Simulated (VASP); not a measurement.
# SrFeO3 (Pm-3m) in VASP: electric field gradients with r2SCAN

Aim: the electric field gradients of SrFeO3 with r2SCAN.

Program: VASP 6.6.1. These are calculated values, not measurements. Logs are shortened: lines on timing, memory, paths and dates and some standing lists are left out, and cuts for length are marked.

## Step 1: The crystal as given

It takes space group Pm-3m (No. 221, cubic). The conventional cell has a = 3.829 Å, b = 3.829 Å, c = 3.829 Å, α = 90.00°, β = 90.00°, γ = 90.00°. Sr (site symmetry m-3m) has 12 O at 2.71 Å as nearest neighbours. Around Fe (site symmetry m-3m) lie 6 O at 1.91 Å. O (site symmetry 4/mmm) is surrounded by 2 Fe at 1.91 Å.

The cell is a database's computed one.

## Step 2: Electric field gradients, r2SCAN, collinear spin, ferromagnetic start

The input, INCAR:

```
SYSTEM = SrFeO3
ALGO = Normal
EDIFF = 1E-7
ENCUT = 520
ISIF = 2
ISMEAR = -1
ISPIN = 2
LASPH = .True.
LCHARG = .False.
LEFG = .True.
LMAXMIX = 4
LMIXTAU = .True.
LORBIT = 11
LREAL = .False.
LWAVE = .False.
MAGMOM = 0 4 0 0 0
METAGGA = R2SCAN
NELM = 100
PREC = Accurate
SIGMA = 0.05
```

The input, KPOINTS:

```
k-points
0
Gamma
  9 9 9
  0 0 0
```

The input, POSCAR:

```
SrFeO3
1.0
    3.8288137933      0.0000000000      0.0000000000
    0.0000000000      3.8288137933      0.0000000000
    0.0000000000      0.0000000000      3.8288137933
Sr Fe O
1 1 3
Direct
    0.0000000000      0.0000000000      0.0000000000
    0.5000000000      0.5000000000      0.5000000000
    0.0000000000      0.5000000000      0.5000000000
    0.5000000000      0.0000000000      0.5000000000
    0.5000000000      0.5000000000      0.0000000000
```

Potentials or basis: VASP PAW PBE potentials, release 64 (Sr_sv, Fe, O).

Launch:

```
$ cat potpaw_PBE.64/Sr_sv/POTCAR potpaw_PBE.64/Fe/POTCAR potpaw_PBE.64/O/POTCAR > POTCAR
$ mpirun -np 1 vasp_std > vasp.out
```

OUTCAR:

```text
SYSTEM = SrFeO3
   EDIFF = 1E-7
   ENCUT = 520
   ISIF = 2
   ISMEAR = -1
   ISPIN = 2
   LASPH = .True.
   LORBIT = 11
   LREAL = .False.
   METAGGA = R2SCAN
   NELM = 100
   PREC = Accurate

 ion  position               nearest neighbor table
   1  0.000  0.000  0.000-   3 2.71   4 2.71   5 2.71   3 2.71   4 2.71   3 2.71   5 2.71   3 2.71
                             4 2.71   5 2.71   4 2.71   5 2.71   2 3.32   2 3.32   2 3.32   2 3.32
   2  0.500  0.500  0.500-   3 1.91   4 1.91   5 1.91   5 1.91   4 1.91   3 1.91   1 3.32   1 3.32
                             1 3.32   1 3.32   1 3.32   1 3.32   1 3.32   1 3.32
   3  0.000  0.500  0.500-   2 1.91   2 1.91   1 2.71   1 2.71   1 2.71   1 2.71
   4  0.500  0.000  0.500-   2 1.91   2 1.91   1 2.71   1 2.71   1 2.71   1 2.71
   5  0.500  0.500  0.000-   2 1.91   2 1.91   1 2.71   1 2.71   1 2.71   1 2.71

  LATTYP: Found a simple cubic cell.
 ALAT       =     3.8288137933

  Lattice vectors:

 A1 = (   3.8288137933,   0.0000000000,   0.0000000000)
 A2 = (   0.0000000000,   3.8288137933,   0.0000000000)
 A3 = (   0.0000000000,   0.0000000000,   3.8288137933)

Analysis of symmetry for initial positions (statically):
=====================================================================
 Subroutine PRICEL returns:
 Original cell was already a primitive cell.

 Routine SETGRP: Setting up the symmetry group for a
 simple cubic supercell.

 Subroutine GETGRP returns: Found 48 space group operations
 (whereof 48 operations were pure point group operations)
 out of a pool of 48 trial point group operations.

The static configuration has the point symmetry O_h .

Analysis of symmetry for dynamics (positions and initial velocities):
=====================================================================
 Subroutine PRICEL returns:
 Original cell was already a primitive cell.

 Routine SETGRP: Setting up the symmetry group for a
 simple cubic supercell.

 Subroutine GETGRP returns: Found 48 space group operations
 (whereof 48 operations were pure point group operations)
 out of a pool of 48 trial point group operations.

The dynamic configuration has the point symmetry O_h .

Analysis of structural, dynamic, and magnetic symmetry:
=====================================================================
 Subroutine PRICEL returns:
 Original cell was already a primitive cell.

 Routine SETGRP: Setting up the symmetry group for a
 simple cubic supercell.

 Subroutine GETGRP returns: Found 48 space group operations
 (whereof 48 operations were pure point group operations)
 out of a pool of 48 trial point group operations.

The overall configuration has the point symmetry O_h .

 Subroutine INISYM returns: Found 48 space group operations
 (whereof 48 operations are pure point group operations),
 and found     1 'primitive' translations

----------------------------------------------------------------------------------------

                                     Primitive cell

  volume of cell :      56.1297

  direct lattice vectors                    reciprocal lattice vectors
     3.828813793  0.000000000  0.000000000     0.261177496  0.000000000  0.000000000
     0.000000000  3.828813793  0.000000000     0.000000000  0.261177496  0.000000000
     0.000000000  0.000000000  3.828813793     0.000000000  0.000000000  0.261177496

  length of vectors
     3.828813793  3.828813793  3.828813793     0.261177496  0.261177496  0.261177496

  position of ions in fractional coordinates (direct lattice)
     0.000000000  0.000000000  0.000000000
     0.500000000  0.500000000  0.500000000
     0.000000000  0.500000000  0.500000000
     0.500000000  0.000000000  0.500000000
     0.500000000  0.500000000  0.000000000

  ion indices of the primitive-cell ions
   primitive index   ion index
                 1           1
                 2           2
                 3           3
                 4           4
                 5           5

----------------------------------------------------------------------------------------

 KPOINTS: k-points

[... 87 lines left out ...]
     AMIX_MAG =   1.60;   BMIX_MAG =  1.00
  volume/ion in A,a.u.               =      11.23        75.76
  Fermi-wavevector in a.u.,A,eV,Ry     =   1.411816  2.667945 27.119463  1.993224
  Thomas-Fermi vector in A             =   2.533629
   LORBIT       =     11    0 simple, 1 ext, 2 COOP (PROOUT), +10 PAW based schemes
   METAGGA = R2SCAN    functional components
   LHFCALC =     F    Hartree Fock is set to
   AEXX    =    0.0000 exact exchange contribution
   IVDW    =     0    specifies the selected vdW correction
   LEPSILON=     F    determine dielectric tensor
   LRPA    =     F    only Hartree local field effects (RPA)
 spin polarized calculation
  energy-cutoff  :      520.00
  volume of cell :       56.13
 maximum number of plane-waves:      1525
   NGX = 15   NGY = 15   NGZ = 15

 number of electron      35.9999969 magnetization       3.8655694

 Free energy of the ion-electron system (eV)
  ---------------------------------------------------
  ext. energy  EPLUGINS =         0.00000000
  ---------------------------------------------------
  free energy    TOTEN  =       -58.73258688 eV

  energy without entropy =      -58.72290674  energy(sigma->0) =      -58.72774681

 E-fermi :   3.7034     XC(G=0): -12.1274

 val. band max:        3.6769149985   @ k =   0.3333   0.2222   0.2222
 cond. band min:       3.7423370160   @ k =   0.2222   0.2222   0.2222
 fundamental gap:      0.0654220175
 Fermi energy:         3.7033673137

 spin component 1

 k-point     1 :       0.0000    0.0000    0.0000
  band No.  band energies     occupation
      1     -30.5661      1.00000
      2     -16.3011      1.00000
      3     -14.8520      1.00000
      4     -14.8520      1.00000
      5     -11.9628      1.00000
      6     -11.9628      1.00000
[... 637 lines left out ...]
     23      12.2378      0.00000
     24      12.6453      0.00000

 [... further k-points ...]

 spin component 2

 k-point     1 :       0.0000    0.0000    0.0000
  band No.  band energies     occupation
      1     -30.5596      1.00000
      2     -16.0306      1.00000
      3     -14.4913      1.00000
      4     -14.4913      1.00000
      5     -11.9528      1.00000
      6     -11.9528      1.00000
[... 637 lines left out ...]
     23      12.3326      0.00000
     24      12.7585      0.00000

 [... further k-points ...]
[... 5 lines left out ...]
  --------------------------------------------------------------------------------------
  -------------------------------------------------------------------------------------
  Total        0.1673280      0.1673280      0.1673280      0.0000000     -0.0000000      0.0000000
  in kB        4.7762433      4.7762433      4.7762433      0.0000000     -0.0000000      0.0000000
  external PRESSURE =       4.7762433 kB  Pullay stress =       0.0000000 kB

 VOLUME and BASIS-vectors are now :
 -----------------------------------------------------------------------------
  energy-cutoff  :      520.00
  volume of cell :       56.13
      direct lattice vectors                 reciprocal lattice vectors
     3.828813793  0.000000000  0.000000000     0.261177496  0.000000000  0.000000000
     0.000000000  3.828813793  0.000000000     0.000000000  0.261177496  0.000000000
     0.000000000  0.000000000  3.828813793     0.000000000  0.000000000  0.261177496

 POSITION                                       TOTAL-FORCE (eV/Angst)
 -----------------------------------------------------------------------------------
      0.00000      0.00000      0.00000         0.000000      0.000000      0.000000
      1.91441      1.91441      1.91441         0.000000      0.000000      0.000000
      0.00000      1.91441      1.91441         0.000000      0.000000      0.000000
      1.91441      0.00000      1.91441         0.000000      0.000000      0.000000
      1.91441      1.91441      0.00000         0.000000      0.000000      0.000000
 -----------------------------------------------------------------------------------
    total drift:                                0.000000      0.000000      0.000000

  FREE ENERGIE OF THE ION-ELECTRON SYSTEM (eV)
  ---------------------------------------------------
  free  energy   TOTEN  =       -58.7325868809 eV

  energy  without entropy=      -58.7229067369  energy(sigma->0) =      -58.72774681

 Electric field gradients (V/A^2)
---------------------------------------------------------------------
 ion       V_xx      V_yy      V_zz      V_xy      V_xz      V_yz
---------------------------------------------------------------------
   1       0.000     0.000     0.000     0.000    -0.000     0.000
   2       0.000     0.000    -0.000    -0.000    -0.000    -0.000
   3     119.922   -59.961   -59.961    -0.000    -0.000    -0.000
   4     -59.961   119.922   -59.961     0.000    -0.000    -0.000
   5     -59.961   -59.961   119.922    -0.000     0.000    -0.000
---------------------------------------------------------------------

 Electric field gradients after diagonalization (V/A^2)
 (convention: |V_zz| > |V_xx| > |V_yy|)
----------------------------------------------------------------------
 ion       V_xx      V_yy      V_zz     asymmetry (V_yy - V_xx)/ V_zz
----------------------------------------------------------------------
   1       0.000     0.000     0.000      -0.784
   2       0.000    -0.000     0.000      -1.222
   3     -59.961   -59.961   119.922       0.000
   4     -59.961   -59.961   119.922       0.000
   5     -59.961   -59.961   119.922       0.000
----------------------------------------------------------------------

           NMR quadrupolar parameters

 Cq : quadrupolar parameter    Cq=e*Q*V_zz/h
 eta: asymmetry parameters     (V_yy - V_xx)/ V_zz
 Q  : nuclear electric quadrupole moment in mb (millibarn)
----------------------------------------------------------------------
 ion       Cq(MHz)       eta       Q (mb)
----------------------------------------------------------------------
   1       0.000      -0.784       1.000
   2       0.000      -1.222       1.000
   3       0.290       0.000       1.000
   4       0.290       0.000       1.000
   5       0.290       0.000       1.000
----------------------------------------------------------------------

 total charge

# of ion       s       p       d       tot
------------------------------------------
    1        2.000   5.893   0.200   8.092
    2        0.435   0.723   5.918   7.076
    3        1.573   3.467   0.000   5.040
    4        1.573   3.467   0.000   5.040
    5        1.573   3.467   0.000   5.040
--------------------------------------------------
tot          7.152  17.017   6.118  30.287

 magnetization (x)

# of ion       s       p       d       tot
------------------------------------------
    1        0.001   0.002   0.002   0.005
    2        0.030   0.024   3.276   3.329
    3        0.013   0.119   0.000   0.132
    4        0.013   0.119   0.000   0.132
    5        0.013   0.119   0.000   0.132
--------------------------------------------------
tot          0.069   0.383   3.278   3.729
```

Wall time 3.1 min (1 thread of Intel Xeon 6975P-C (Granite Rapids), shared host); peak memory 0.23 GiB.

Results:

| Property | Result |
| --- | --- |
| Free energy | -58.7326 eV |
| Pressure | 0.5 GPa |
| Band gap on the k mesh | none (metal or under the smearing width) |
| Net moment | 3.87 μB per cell |
| Site moments | Sr +0.01; Fe +3.33; O +0.13 μB |
| Valence electrons inside the program's atomic spheres | Sr 8.09; Fe 7.08; O 5.04 |

Levels at points of the mesh, in eV from the Fermi level:
Spin up:
```
           k point  band 16  band 17  band 18  band 19  band 20  band 21  band 22  band 23  band 24
(0.00, 0.00, 0.00)    -2.29    -2.29    -2.29    -1.42    -1.42    -1.42     5.48     5.48     6.81
```
Spin down:
```
           k point  band 13  band 14  band 15  band 16  band 17  band 18  band 19  band 20
(0.00, 0.00, 0.00)    -1.79    -1.13    -1.13    -1.13    -0.27    -0.27    -0.27     0.71
```

Electric field gradients, principal values (V/Å²):
| atom | Vxx | Vyy | Vzz |
| --- | --- | --- | --- |
| 1 Sr | 0.000 | 0.000 | 0.000 |
| 2 Fe | 0.000 | 0.000 | 0.000 |
| 3 O | -59.961 | -59.961 | 119.922 |
| 4 O | -59.961 | -59.961 | 119.922 |
| 5 O | -59.961 | -59.961 | 119.922 |

Caveat: the PAW data sets were made with another functional, which shifts forces and pressure a little; a cell with one magnetic atom can't hold antiferromagnetic order, which such compounds often take; semilocal functionals often make such compounds metallic where correlation or magnetic order opens a gap, which also shifts bond lengths.
